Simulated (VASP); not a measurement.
# Settings for NaCl: relaxation of the atoms

NaCl, P1 (no. 1), 8 atoms in the cell. PBE, relaxation of the atoms; PAW potentials Cl, Na_pv (PBE set). VASP 6.6.1.

Wanted: energy within 1 meV/atom; two shortest distances of each atom within 0.01 Å.

POSCAR:
```
NaCl
1.0
    5.5881264400      0.0000000000      0.0000000000
    0.0000000000      5.5881264400      0.0000000000
    0.0000000000      0.0000000000      5.5881264400
Cl Na
4 4
Direct
    0.5079970000      0.5051490000      0.5011080000
   -0.0124440000      0.0061880000      0.5025460000
   -0.0029450000      0.5021680000      0.0015310000
    0.5073590000     -0.0046850000      0.0037900000
   -0.0054180000     -0.0070570000     -0.0089660000
    0.5111370000      0.4954550000     -0.0066140000
    0.4940180000     -0.0082260000      0.4971120000
    0.0002960000      0.5110070000      0.5094930000
```

The series start from Force threshold EDIFFG (eV/Å): -0.02; Electronic threshold EDIFF (eV): 1e-6; Relaxation method: conjugate gradient, POTIM 0.5; Mixing and least electronic steps: default. Each series keeps the choices made before it, and each single choice may use up half of a tolerance.

## Force threshold EDIFFG (eV/Å)

| Force threshold EDIFFG (eV/Å) | Energy less reference (meV/atom) | Two shortest distances of each atom, largest deviation (Å) | SCF iterations | Time (s) |
|---|---|---|---|---|
| -0.1 | 0.8 | 0.021 | 28 | 7.6 |
| -0.05 | 0.6 | 0.015 | 35 | 9.4 |
| -0.03 | 0.2 | 0.006 | 46 | 12 |
| -0.02 | 0.1 | 0.006 | 71 | 20 |
| -0.01 | 0.0 | 0.002 | 80 | 21 |
| -0.005 | 0.0 | 0.000 | 97 | 28 |
| -0.002 (reference) | 0.0 | 0.000 | 97 | 28 |

Chosen: -0.01, the loosest value from which every tighter one stays within half of the tolerance.

## Electronic threshold EDIFF (eV)

| Electronic threshold EDIFF (eV) | Energy less reference (meV/atom) | Two shortest distances of each atom, largest deviation (Å) | Time (s) |
|---|---|---|---|
| 0.001 | 0.2 | 0.004 | 16 |
| 0.0001 | 0.0 | 0.002 | 16 |
| 1e-5 | 0.0 | 0.002 | 24 |
| 1e-6 | 0.0 | 0.001 | 21 |
| 1e-7 (reference) | 0.0 | 0.000 | 29 |

Chosen: 0.001.

## Relaxation method

| Relaxation method | Energy less reference (meV/atom) | Two shortest distances of each atom, largest deviation (Å) | Time (s) |
|---|---|---|---|
| conjugate gradient, POTIM 0.5 | 0.0 | 0.000 | 16 |
| conjugate gradient, POTIM 0.2 | -0.1 | 0.002 | 20 |
| conjugate gradient, POTIM 1.0 | -0.1 | 0.002 | 25 |
| quasi-Newton, POTIM 0.5 | -0.1 | 0.001 | 32 |
| quasi-Newton, POTIM 0.3, 10 steps kept | -0.2 | 0.003 | 87 |
| quasi-Newton, POTIM 0.5, at least 5 electronic steps | -0.2 | 0.003 | 18 |
| damped dynamics, POTIM 0.2, SMASS 0.4 | -0.1 | 0.003 | 19 |
| damped dynamics, POTIM 0.4, SMASS 0.8 | -0.1 | 0.003 | 18 |
| velocity quench, POTIM 0.1 | no result | no result | 97 |

Chosen: conjugate gradient, POTIM 0.5; no other choice that stays within half of the tolerance saves 30 % of the time.

## Mixing and least electronic steps

| Mixing and least electronic steps | Energy less reference (meV/atom) | Two shortest distances of each atom, largest deviation (Å) | Time (s) |
|---|---|---|---|
| default | 0.0 | 0.000 | 16 |
| MAXMIX 40 | -0.1 | 0.004 | 22 |
| NELMIN 4 | -0.2 | 0.003 | 24 |
| NELMIN 4, MAXMIX 40 | -0.2 | 0.003 | 28 |
| ALGO Fast | 0.0 | 0.001 | 36 |

Chosen: default.

## All choices together

| Input | Energy less reference (meV/atom) | Two shortest distances of each atom, largest deviation (Å) | Time (s) |
|---|---|---|---|
| program defaults (naive) | 0.2 | 0.010 | 11 |
| chosen settings | 0.2 | 0.005 | 16 |
| reference settings throughout | 0.0 | 0.000 | 40 |

The tolerance is met.

## The input

INCAR:
```
PREC     = Normal         # precision mode
ENCUT    = 300            # plane-wave cutoff, eV
EDIFF    = 0.001          # SCF threshold, eV
ISMEAR   = 0              # smearing method
SIGMA    = 0.05           # smearing width, eV
LREAL    = False          # projectors in reciprocal space
LASPH    = True           # aspherical terms in the spheres
NELM     = 100            # most SCF steps
ALGO     = Normal         # electronic algorithm
LWAVE    = False          # write WAVECAR
LCHARG   = False          # write CHGCAR
IBRION   = 2              # ionic algorithm
NSW      = 150            # ionic steps
ISIF     = 2              # what is computed and relaxed
EDIFFG   = -0.01          # ionic threshold
POTIM    = 0.5            # step
KPAR     = 4             
```

KPOINTS:
```
k-points
0
Gamma
  3 3 3
```

Commands:
```
cat potpaw_PBE.64/Cl/POTCAR potpaw_PBE.64/Na_pv/POTCAR > POTCAR
mpirun -np 4 vasp_std > vasp.out
```

The naive input happens to agree within the tolerance here, in 11 s.

Limits: the start was distorted on purpose (atoms moved at random), so the space group given is the start's and not the crystal's.

The chosen input took VASP 6.6.1 16 s on 4 cores (AMD EPYC 9R45 (Zen 5)), a shared host.

## An input that fails: ionic step far too long

VASP's message: internal error in: us.F  at line: 1398 internal ERROR SETYLM_AUG: -30 13 546 18 -31 12 12 If you are not a developer, you should not encounter this problem. Please submit a bug report.

Changes against the starting input:
```
- NELM = 100
- IBRION = 2
- NSW = 150
- POTIM = 0.5
+ NELM = 60
+ IBRION = 3
+ NSW = 30
+ POTIM = 5.0
+ SMASS = 0.4
```
